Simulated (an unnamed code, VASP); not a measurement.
**Cross-check of Bi (Bismuth) between VASP and the unnamed code**

Wanted: the spread between two codes on one cell, functional and k mesh. The cell is taken from a series of runs on this material, whose earlier steps may have relaxed, scaled, displaced or heated it; both programs get it as it stands.

Main program and level: unnamed code; plane waves, with VASP 6.6.1 beside it; LDA.

**1. Set-up**

Symmetry: R-3m, No. 166, trigonal system. Conventional cell: a = 4.506 Å, b = 4.506 Å, c = 11.386 Å, α = 90.00°, β = 90.00°, γ = 120.00°. Nearest to Bi lie 6 Bi at 3.06 to 3.39 Å.

Coordinates:

```cif
data_structure
_symmetry_space_group_name_H-M 'P 1'
_symmetry_Int_Tables_number 1
_cell_length_a 4.6013
_cell_length_b 4.6013
_cell_length_c 4.6013
_cell_angle_alpha 58.637
_cell_angle_beta 58.637
_cell_angle_gamma 58.637
_cell_volume 66.74
loop_
_atom_site_label
_atom_site_type_symbol
_atom_site_fract_x
_atom_site_fract_y
_atom_site_fract_z
_atom_site_occupancy
Bi1 Bi 0.23759 0.23759 0.23759 1
Bi2 Bi 0.76241 0.76241 0.76241 1
```

**2. VASP: zone-centre phonons, LDA**

Second derivatives magnify differences that forces hide, and they need a tight electronic threshold.

Lines of VASP's logs that name or quote its potential files are left out.

INCAR reads:

```
SYSTEM = Bi
PREC = Accurate
ENCUT = 500
EDIFF = 1E-08
NELM = 120
ISMEAR = 1
SIGMA = 0.2
LREAL = .FALSE.
ALGO = Normal
GGA = CA
NBANDS = 21
LORBIT = 11
LWAVE = .FALSE.
LCHARG = .FALSE.
ISIF = 2
IBRION = 8
LASPH = .TRUE.
GGA_COMPAT = .FALSE.
KPAR = 2
```

POSCAR reads:

```
Bi
1.0
    2.2531167140      1.3008375413      3.7952218048
   -2.2531167140      1.3008375413      3.7952218048
    0.0000000000     -2.6016750827      3.7952218048
Bi
2
Direct
    0.2375940331      0.2375940318      0.2375940331
    0.7624059669      0.7624059682      0.7624059669
```

KPOINTS reads:

```
Automatic mesh
0
Gamma
12 12 12
0 0 0
```

The projector-augmented-wave data sets are Bi_d (LDA family, release 64).

The run is started by

```
$ mpirun -np 2 vasp_std
```

Numbers of over 12 decimals in the logs are rounded to 6 here.

What it wrote:

```text
[banner, memory and clock lines left out]
running    2 mpi-ranks, on    1 nodes
 distrk:  each k-point on    1 cores,    2 groups
 distr:  one band on    1 cores,    1 groups

 POSCAR found type information on POSCAR Bi
 POSCAR found :  1 types and       2 ions
 LDA part: xc-table for (Slater(with rela. corr.)+CA(PZ))
 , standard interpolation
 POSCAR, INCAR and KPOINTS ok, starting setup
 FFT: planning ... GRIDC
 FFT: planning ... GRID_SOFT
 FFT: planning ... GRID
 WAVECAR not read
 entering main loop
       N       E                     dE             d eps       ncg     rms          rms(c)
DAV:   1     0.302418499317E+03    0.30242E+03   -0.16112E+04  7964   0.170E+03
DAV:   2     0.162590192553E+02   -0.28616E+03   -0.27995E+03  8008   0.443E+02
DAV:   3    -0.825603227356E+01   -0.24515E+02   -0.24201E+02  9422   0.147E+02
DAV:   4    -0.910636760945E+01   -0.85034E+00   -0.84971E+00  9512   0.301E+01
DAV:   5    -0.914554440849E+01   -0.39177E-01   -0.39176E-01 11236   0.576E+00    0.106E+00
DAV:   6    -0.913095596458E+01    0.14588E-01   -0.19358E-02 10410   0.154E+00    0.610E-01
DAV:   7    -0.912430295757E+01    0.66530E-02   -0.11877E-02 10236   0.125E+00    0.105E-01
DAV:   8    -0.912421683374E+01    0.86124E-04   -0.12140E-03  9134   0.439E-01    0.161E-02
DAV:   9    -0.912422120899E+01   -0.43753E-05   -0.54528E-05 11761   0.639E-02    0.652E-03
DAV:  10    -0.912422120424E+01    0.47530E-08   -0.21848E-06 10000   0.103E-02    0.146E-03
DAV:  11    -0.912422124299E+01   -0.38749E-07   -0.15699E-07 10524   0.294E-03    0.555E-04
DAV:  12    -0.912422124657E+01   -0.35857E-08   -0.18731E-08  7571   0.126E-03
   1 F= -.91242212E+01 E0= -.91248142E+01  d E =0.177893E-02
 Linear response reoptimize wavefunctions to high precision
DAV:   1    -0.912422124599E+01    0.57844E-09   -0.32990E-09  5678   0.717E-04
DAV:   2    -0.912422124606E+01   -0.68212E-10   -0.60071E-10  5219   0.267E-04
 Linear response DOF=           2
 Linear response progress:
  Degree of freedom:   1/  2
       N       E                     dE             d eps       ncg     rms          rms(c)
RMM:   1    -0.330873540494E+00   -0.33087E+00    0.23068E-01 48338   0.843E+00
RMM:   2    -0.339639525642E+00   -0.87660E-02   -0.20734E-02 62289   0.119E+00    0.449E-02
RMM:   3    -0.339870875722E+00   -0.23135E-03   -0.17386E-03 66947   0.337E-01    0.254E-02
RMM:   4    -0.339783258630E+00    0.87617E-04   -0.13840E-04 69188   0.104E-01    0.591E-03
RMM:   5    -0.339792965618E+00   -0.97070E-05   -0.18218E-05 65682   0.339E-02    0.235E-03
RMM:   6    -0.339799159573E+00   -0.61940E-05   -0.14435E-06 68767   0.149E-02    0.980E-04
RMM:   7    -0.339798555641E+00    0.60393E-06    0.13911E-06 67819   0.506E-03    0.328E-04
RMM:   8    -0.339794635572E+00    0.39201E-05    0.12986E-06 69700   0.189E-03    0.104E-04
RMM:   9    -0.339793054546E+00    0.15810E-05    0.14166E-06 69742   0.840E-04    0.273E-05
RMM:  10    -0.339792872969E+00    0.18158E-06    0.58035E-07 72183   0.414E-04    0.142E-05
RMM:  11    -0.339792756456E+00    0.11651E-06    0.37339E-07 72045   0.254E-04    0.873E-06
RMM:  12    -0.339792438943E+00    0.31751E-06    0.24913E-07 69588   0.178E-04    0.323E-06
RMM:  13    -0.339792527882E+00   -0.88939E-07    0.96145E-08 68104   0.135E-04    0.284E-06
RMM:  14    -0.339792465045E+00    0.62837E-07    0.67581E-08 70131   0.114E-04    0.126E-06
RMM:  15    -0.339792421447E+00    0.43598E-07    0.17540E-08 75864   0.106E-04    0.220E-07
RMM:  16    -0.339792432411E+00   -0.10964E-07    0.77517E-09 78735   0.101E-04    0.484E-07
RMM:  17    -0.339792417216E+00    0.15194E-07   -0.32976E-09 73321   0.990E-05    0.384E-08
 first order change of Fermi-energy  -0.13474E-04
 force on displaced ion       1 direction 1 :  -1.476   0.000   0.000
 Linear response progress:
  Degree of freedom:   2/  2
       N       E                     dE             d eps       ncg     rms          rms(c)
RMM:   1    -0.331159748572E+00   -0.33116E+00    0.26259E-01 10516   0.855E+00
RMM:   2    -0.339827723217E+00   -0.86680E-02   -0.19829E-02 13583   0.118E+00    0.395E-02
RMM:   3    -0.339962046501E+00   -0.13432E-03   -0.16300E-03 14583   0.326E-01    0.220E-02
RMM:   4    -0.339794076571E+00    0.16797E-03   -0.13865E-04 14839   0.104E-01    0.557E-03
RMM:   5    -0.339804465166E+00   -0.10389E-04   -0.17213E-05 14906   0.320E-02    0.320E-03
RMM:   6    -0.339816019069E+00   -0.11554E-04   -0.29887E-06 14182   0.141E-02    0.792E-04
RMM:   7    -0.339817462147E+00   -0.14431E-05   -0.41359E-07 14772   0.471E-03    0.536E-04
RMM:   8    -0.339815349665E+00    0.21125E-05   -0.42620E-08 13266   0.176E-03    0.807E-05
RMM:   9    -0.339814922976E+00    0.42669E-06   -0.12410E-09 15369   0.836E-04    0.525E-05
RMM:  10    -0.339814732256E+00    0.19072E-06   -0.11493E-08 14869   0.365E-04    0.348E-05
RMM:  11    -0.339814595421E+00    0.13684E-06   -0.52209E-08 14652   0.228E-04    0.825E-06
RMM:  12    -0.339814619143E+00   -0.23721E-07   -0.76648E-09 15687   0.165E-04    0.221E-06
RMM:  13    -0.339814620649E+00   -0.15062E-08   -0.19529E-08 15798   0.134E-04    0.100E-06
 first order change of Fermi-energy   0.31810E+00
 force on displaced ion       1 direction 3 :   0.000   0.000  -3.773
 Linear response finished
```

Hardware: 2 MPI ranks of Intel Xeon Platinum 8488C (Sapphire Rapids), shared host.

Parts of OUTCAR (step 2):

```text
ion  position               nearest neighbor table
   1  0.238  0.238  0.238-   2 3.06   2 3.06   2 3.06   2 3.39   2 3.39   2 3.39
   2  0.762  0.762  0.762-   1 3.06   1 3.06   1 3.06   1 3.39   1 3.39   1 3.39

  LATTYP: Found a trigonal (rhomboedric) cell.
 ALAT       =     4.6013499958
 COS(alpha) =     0.5204577938

 Subroutine GETGRP returns: Found 12 space group operations
 (whereof 12 operations were pure point group operations)

The static configuration has the point symmetry D_3d.

 Found    189 irreducible k-points:

   k-points           NKPTS =    189   k-points in BZ     NKDIM =    189   number of bands    NBANDS=     21

   dimension x,y,z NGX =    36 NGY =   36 NGZ =   36
   dimension x,y,z NGXF=    72 NGYF=   72 NGZF=   72

   ENCUT  =  500.0 eV  36.75 Ry    6.06 a.u.   8.39  8.39  8.39*2*pi/ulx,y,z

   NELECT =      30.0000    total number of electrons

 k-points in reciprocal lattice and weights: Automatic mesh
   0.00000000  0.00000000  0.00000000       0.001
   0.08333333  0.00000000 -0.00000000       0.003
   0.16666667  0.00000000 -0.00000000       0.003
   0.25000000  0.00000000  0.00000000       0.003
   0.33333333 -0.00000000 -0.00000000       0.003
   0.41666667  0.00000000 -0.00000000       0.003
   0.50000000  0.00000000  0.00000000       0.002
   0.08333333  0.08333333 -0.00000000       0.003
   0.16666667  0.08333333  0.00000000       0.007
[...]
-0.41666667  0.50000000  0.41666667       0.003
   0.50000000  0.50000000  0.50000000       0.001

 average (electrostatic) potential at core
       1-104.1549       2-104.1549

  Total        0.0344218      0.0344218      0.1727894      0.0000000     -0.0000000      0.0000000
  in kB        0.8263207      0.8263207      4.1479398      0.0000000     -0.0000000      0.0000000
  external PRESSURE =       1.9335271 kB  Pullay stress =       0.0000000 kB

  energy-cutoff  :      500.00
  volume of cell :       66.74
      direct lattice vectors                 reciprocal lattice vectors
     2.253116714  1.300837541  3.795221805     0.221914824  0.128122584  0.087829737
    -2.253116714  1.300837541  3.795221805    -0.221914824  0.128122584  0.087829737
     0.000000000 -2.601675083  3.795221805     0.000000000 -0.256245167  0.087829737

 POSITION                                       TOTAL-FORCE (eV/Angst)
 -----------------------------------------------------------------------------------
      0.00000     -0.00000      2.70517         0.000000     -0.000000      0.017374
     -0.00000      0.00000      8.68050         0.000000      0.000000     -0.017374
 -----------------------------------------------------------------------------------
    total drift:                               -0.000000     -0.000000      0.000000

 Eigenvectors and eigenvalues of the dynamical matrix
 ----------------------------------------------------

   1 f  =    2.970524 THz    18.664353 2PiTHz   99.086015 cm-1    12.285095 meV
             X         Y         Z           dx          dy          dz
      0.000000 -0.000000  2.705166     0.000000   -0.000000    0.707107
     -0.000000  0.000000  8.680499    -0.000000    0.000000   -0.707107

   2 f  =    1.858031 THz    11.674353 2PiTHz   61.977244 cm-1     7.684195 meV
             X         Y         Z           dx          dy          dz
      0.000000 -0.000000  2.705166     0.707107    0.000000    0.000000
     -0.000000  0.000000  8.680499    -0.707107    0.000000    0.000000

   3 f  =    1.858031 THz    11.674353 2PiTHz   61.977244 cm-1     7.684195 meV
             X         Y         Z           dx          dy          dz
      0.000000 -0.000000  2.705166    -0.000000    0.707107    0.000000
     -0.000000  0.000000  8.680499     0.000000   -0.707107   -0.000000

   4 f  =    0.000000 THz     0.000000 2PiTHz    0.000001 cm-1     0.000000 meV
             X         Y         Z           dx          dy          dz
      0.000000 -0.000000  2.705166     0.050759   -0.287551   -0.644001
     -0.000000  0.000000  8.680499     0.050759   -0.287551   -0.644001

   5 f  =    0.000000 THz     0.000000 2PiTHz    0.000001 cm-1     0.000000 meV
             X         Y         Z           dx          dy          dz
      0.000000 -0.000000  2.705166    -0.386337    0.528845   -0.266583
     -0.000000  0.000000  8.680499    -0.386337    0.528845   -0.266583

   6 f/i=    0.000000 THz     0.000000 2PiTHz    0.000000 cm-1     0.000000 meV
             X         Y         Z           dx          dy          dz
      0.000000 -0.000000  2.705166    -0.590057   -0.370994    0.119145
     -0.000000  0.000000  8.680499    -0.590057   -0.370994    0.119145

 ELASTIC MODULI CONTR FROM IONIC RELAXATION (kBar)
 Direction    XX          YY          ZZ          XY          YZ          ZX
 --------------------------------------------------------------------------------
 XX        -148.9702     41.8391    -95.8720      0.0000    203.3948     -0.0000
 YY          41.8391   -148.9702    -95.8720     -0.0000   -203.3948      0.0000
 ZZ         -95.8720    -95.8720   -171.5924      0.0000      0.0000     -0.0000
 XY           0.0000     -0.0000      0.0000    -95.4047     -0.0000    200.8404
 YZ         203.3948   -203.3948      0.0000     -0.0000   -433.6205      0.0000
 ZX          -0.0000      0.0000     -0.0000    200.8404      0.0000   -422.7974
 --------------------------------------------------------------------------------
```

**3. The unnamed code: zone-centre phonons, LDA**

The unnamed code runs on its PAW soft_1 files.

The same cell, functional (in two slightly different forms), mesh and smearing now go to the unnamed code, which takes its cutoff from its data sets.

input.yaml reads:

```yaml
crystal:
  lattice:
    - [2.253116714, 1.3008375413, 3.7952218048]
    - [-2.253116714, 1.3008375413, 3.7952218048]
    - [0.0, -2.6016750827, 3.7952218048]
  atoms:
    - { symbol: Bi, position: [0.2375940331, 0.2375940318, 0.2375940331] }
    - { symbol: Bi, position: [0.7624059669, 0.7624059682, 0.7624059669] }
kpoints:
  mp_grid: { grid: [12, 12, 12] }
hamiltonian:
  xc: lda
  pseudopotentials: { kind: paw, paw: { folder: soft_1 }, xc_functional: pbe }
scf:
  occupations: { method: methfessel_paxton, width: 0.2 }
output:
  eigenvalues: true
phonons:
  method: dfpt
```

The run is started by

```
$ dft run input.yaml --threads 4 --pin off --max-ram 10240MiB --backend cpu --events-out ev --progress --plain --runs-dir out
```

What it wrote:

```text
Engine: dft, aarch64-unknown-linux-gnu
Pseudopotentials: kind: paw
Pseudopotential: Bi, paw, valence charge 15, recommended cutoff 420 eV (normal), soft_1/Bi.paw
Functional definition: SPW92
  exchange = slater_x
  correlation = pw_c
Crystal: 2 atoms, lattice volume = 66.741 Å³
Basis set: ecut = 420 eV, 1291 PW (Γ), exchange–correlation on 64×64×64 points (8 copies of the dense FFT grid, shifted against one another)
Bands: 19, of which v1, the nominal top of the filled ones, is band 15 counted from 1 (14 counted from 0)
Symmetry: 12 space group operations
k-points: 476 of 1728 (irreducible under 2 space group operations, time reversal used)
Non-local potential: Bi, projectors of the file, l = 0: 2, l = 1: 2, l = 2: 2, l = 3: 1
PAW form: soft (Blöchl's): semilocal exchange-correlation on the pseudo side does not see the compensation charge
PAW frozen core: Bi, regenerated for the run's functional, and the local potential with it (the file was generated under x = pbe(κ = 0.804, μ = 0.219515), c = pbe(β = 0.066725))
PAW one-centre angular grid: Bi, 590 points (default); XC on 64 Gauss nodes
Initial density: superposition of atomic densities (chi_scale 0.1, normalization cell)
Initial wavefunctions: pseudopotential atomic-orbital guess
Functional: x = slater, c = lda
SCF iter   1: F=—  HF=-24175.708524 eV  |F-HF|=—  |Δ(HF+E_count)|=         —  Δρ=1.15e-2  dr2=7.60e-2  ethr=3.10e-3  ⟨swp⟩=5.5  Hψ=43619  notcnv=0
preconditioner: auto → Kerker (q_TF=auto, 2.388 Å⁻¹)  [metal: Δε(μ)=0.043 eV  Ē_g=20.319 eV  σ=0.200 eV  W_gap=0.18  n_scr=14 (ndim 8)  ℏωp=24.9 eV  f_vac=0.000  D(μ)=0.20/eV (n_scr^D=0)]
SCF iter   2: F=—  HF=-24175.692405 eV  |F-HF|=—  |Δ(HF+E_count)|=   1.61e-2  S|Δr|=    0.00e0  Δρ=7.20e-3  dr2=3.17e-2  ethr=2.53e-4  ⟨swp⟩=1.0  Hψ=12852  notcnv=0
SCF iter   3: F=—  HF=-24175.685491 eV  |F-HF|=—  |Δ(HF+E_count)|=   6.91e-3  S|Δr|=    0.00e0  Δρ=1.03e-3  dr2=1.18e-3  ethr=1.06e-4  ⟨swp⟩=2.0  Hψ=16195  notcnv=0
SCF iter   4: F=—  HF=-24175.685331 eV  |F-HF|=—  |Δ(HF+E_count)|=   1.60e-4  S|Δr|=    0.00e0  Δρ=3.31e-4  dr2=1.17e-4  ethr=3.95e-6  ⟨swp⟩=3.0  Hψ=16467  notcnv=0
SCF iter   5: F=—  HF=-24175.685332 eV  |F-HF|=—  |Δ(HF+E_count)|=   4.31e-7  S|Δr|=    0.00e0  Δρ=1.49e-4  dr2=1.82e-5  ethr=3.89e-7  ⟨swp⟩=2.0  Hψ=15376  notcnv=0
SCF iter   6: F=—  HF=-24175.685329 eV  |F-HF|=—  |Δ(HF+E_count)|=   2.47e-6  S|Δr|=    0.00e0  Δρ=2.02e-5  dr2=3.77e-7  ethr=6.05e-8  ⟨swp⟩=2.0  Hψ=16188  notcnv=0
SCF iter   7: F=—  HF=-24175.685324 eV  |F-HF|=—  |Δ(HF+E_count)|=   5.35e-6  S|Δr|=    0.00e0  Δρ=4.75e-6  dr2=2.45e-8  ethr=1.26e-9  ⟨swp⟩=2.0  Hψ=11449  notcnv=0
SCF iter   8: F=—  HF=-24175.685324 eV  |F-HF|=—  |Δ(HF+E_count)|=   3.50e-9  S|Δr|=    0.00e0  Δρ=1.46e-6  dr2=1.91e-9  ethr=8.18e-11  ⟨swp⟩=2.6  Hψ=16494  notcnv=0
SCF iter   9: F=—  HF=-24175.685324 eV  |F-HF|=—  |Δ(HF+E_count)|=  4.84e-10  S|Δr|=    0.00e0  Δρ=2.19e-7  dr2=2.70e-11  ethr=6.38e-12  ⟨swp⟩=2.1  Hψ=15546  notcnv=0
SCF iter  10: F=-24175.685324 eV  HF=-24175.685324 eV  |F-HF|=0.00e0  |Δ(HF+E_count)|=  1.09e-11  S|Δr|=    0.00e0  Δρ=5.20e-8  dr2=1.62e-12  ethr=1.00e-12  ⟨swp⟩=5.2  Hψ=35067  notcnv=0
SCF 1 converged in 10 iterations: F = -24175.685324 eV  dr2 = 1.62e-12
  greatest PAW one-centre occupation: 0.988 electrons in one spin orbital (limit 2), on the Bi atom at site 1 (counted from 0), in its partial waves of l = 2
DFPT response loops at Γ: preconditioner auto → Kerker (q_TF=auto, 2.388 Å⁻¹) (partly filled bands, converged f_vac=0.000); β = 1.00, the filter's whole step (`scf.mixing.beta` (0.50) is not read by the response loops under this deck's `scf.mixing.preconditioner`; to damp them name `kerker` or `kerker_dos`, under which they read `scf.mixing.beta`, and type it under 1.00, their step now; both keys bind the ground state too); Broyden in place of MSR1
SCF converged after 10 iterations
Stability not checked: this state was not tested for a lower state beside it, because cold or Methfessel-Paxton smearing, or corrected tetrahedra, fill the levels in a way that the test cannot read (fill_not_monotonic; see scf.lower_state_search)
Free energy (F): -24175.685324 eV
Harris-Foulkes:  -24175.685324 eV  (|F-HF|=0.00e0)
Internal energy: -24175.687061 eV  (E = F + TS)
E sigma→0 (E₀):  -24175.685758 eV
Entropy (-TS):   0.001737 eV (0.869 meV/atom)
Fermi energy:    10.175951 eV
--- Per-component energies (eV) ---
  E_band       = -203.904345
  E_kinetic    = 511.346981
  E_local      = -2635.961729  (includes V_loc(G=0)·N_el)
  E_nonlocal   = 825.200683
  E_hartree    = 977.720054
  E_xc         = -301.885187
  E_vxc        = -263.664073  (∫ρ·V_xc dr)
  E_paw        = -20705.234629  (= ΣΔE_a)
  E_vpaw       = -596.266743  (= ΣTr[D̂ρ^β])
  E_aug_tail   = 0.000443  (compensation charges beyond the density's cutoff)
  E_ewald      = -2846.864035
  E_core_change = -0.009642  (= ΣΔE_core)
  E_smearing   = 0.001737  (= −TS)
  E_closure    = -0.000000  (closes the sum)
  Σ components = -24175.685324   (vs F -24175.685324, Δ=0.00e0)
--- Band table (eV; the first three rows and the last of 476) ---
  k-point 0: bands = [... 11 lower, 2.7952, 8.7165, 8.8314, 8.8314, 13.0093, 13.3019, 13.3019, 15.7955]
  k-point 1: bands = [... 11 lower, 2.6166, 8.7458, 8.8396, 8.8706, 12.8278, 12.9627, 13.0974, 15.4151]
  k-point 2: bands = [... 11 lower, 2.1313, 8.8024, 8.8689, 8.9876, 12.1578, 12.4708, 12.5954, 15.1987]
  k-point 475: bands = [... 11 lower, -0.1504, 9.3023, 9.6027, 9.6027, 10.5857, 10.5857, 10.6744, 17.6653]
--- Phonons (Γ-DFPT): 2 representative perturbations + reference, on 476 of 1728 k-points (Σ response iterations 4) ---
  k mesh reduced under 2 symmetry operations, with k and −k counted as one. Each operation leaves every solved perturbation unchanged. A smaller set is not used because it would not reduce the number of displacements times k-points to solve
  ASR residual: 3.128e-4 → 0.000e0 eV/Å²; symmetrization residual: 1.617e-5 eV/Å²
  ASR residual per site (eV/Å²): 3.13e-4 3.13e-4
  Γ frequencies (cm⁻¹): 0.00 0.00 0.00 60.51 60.51 98.08
  non-analytic LO–TO correction: not included (Born effective charges unavailable; polar crystals: no LO–TO splitting at Γ)
```

Wall time 37 s (4 threads of Arm Neoverse V1, shared host); peak memory 1.7 GiB.

Reading the cycles: dr2 is the Hartree energy of the density residual (eV), the measure of convergence; HF is the Harris–Foulkes estimate of the energy, which meets the free energy F at convergence.

**4. Differences**

Known differences besides the potentials themselves: the two LDA forms differ slightly; the cutoff is 420 eV in the unnamed code and 500 eV in VASP; VASP's log shows a relativistic correction to its local exchange, the unnamed code's none. Total energies have different zeros and are not compared.

Compared:

```csv
quantity,unnamed code,VASP,difference
optical mode 1 to 2 (cm⁻¹),60.5,62.0,-2.37 %
optical mode 3 (cm⁻¹),98.1,99.1,-1.02 %
```

Modes are paired by rising frequency, not by their patterns, so a pair may set unlike modes beside each other; they are those without the splitting of longitudinal modes.

**5. Outcome**

| Property | Result |
| --- | --- |
| r.m.s. difference of the optical zone-centre modes, each program's sorted by frequency (zone-centre phonons, LDA) | 1.3 cm⁻¹ |
| difference in optical mode 1 to 2 (zone-centre phonons, LDA) | -2.4 % |

**Reading.** The r.m.s. difference of the optical zone-centre modes, each program's sorted by frequency is 1.3 cm⁻¹ (zone-centre phonons, LDA). Among the rows given in per cent, the largest difference of the zone-centre phonons, LDA pair is in optical mode 1 to 2, -2.4 %. How closely two codes agree says nothing of how well the functional describes the real material.

[Lines on the potential files, build, host, timing and source positions are cut from VASP's logs without a mark.]

[Logs are printed without paths, hosts, clocks, repeated set-up lines and the standing remarks that a program may print on its own settings, such as how far it seeks lower states.]

[Hosts, paths, dates, database ids (printed as entryN), source tags and the programs' standing remarks are cut or masked in the printed files.]

[VASP runs that did not converge can be left out without a line of their own.]
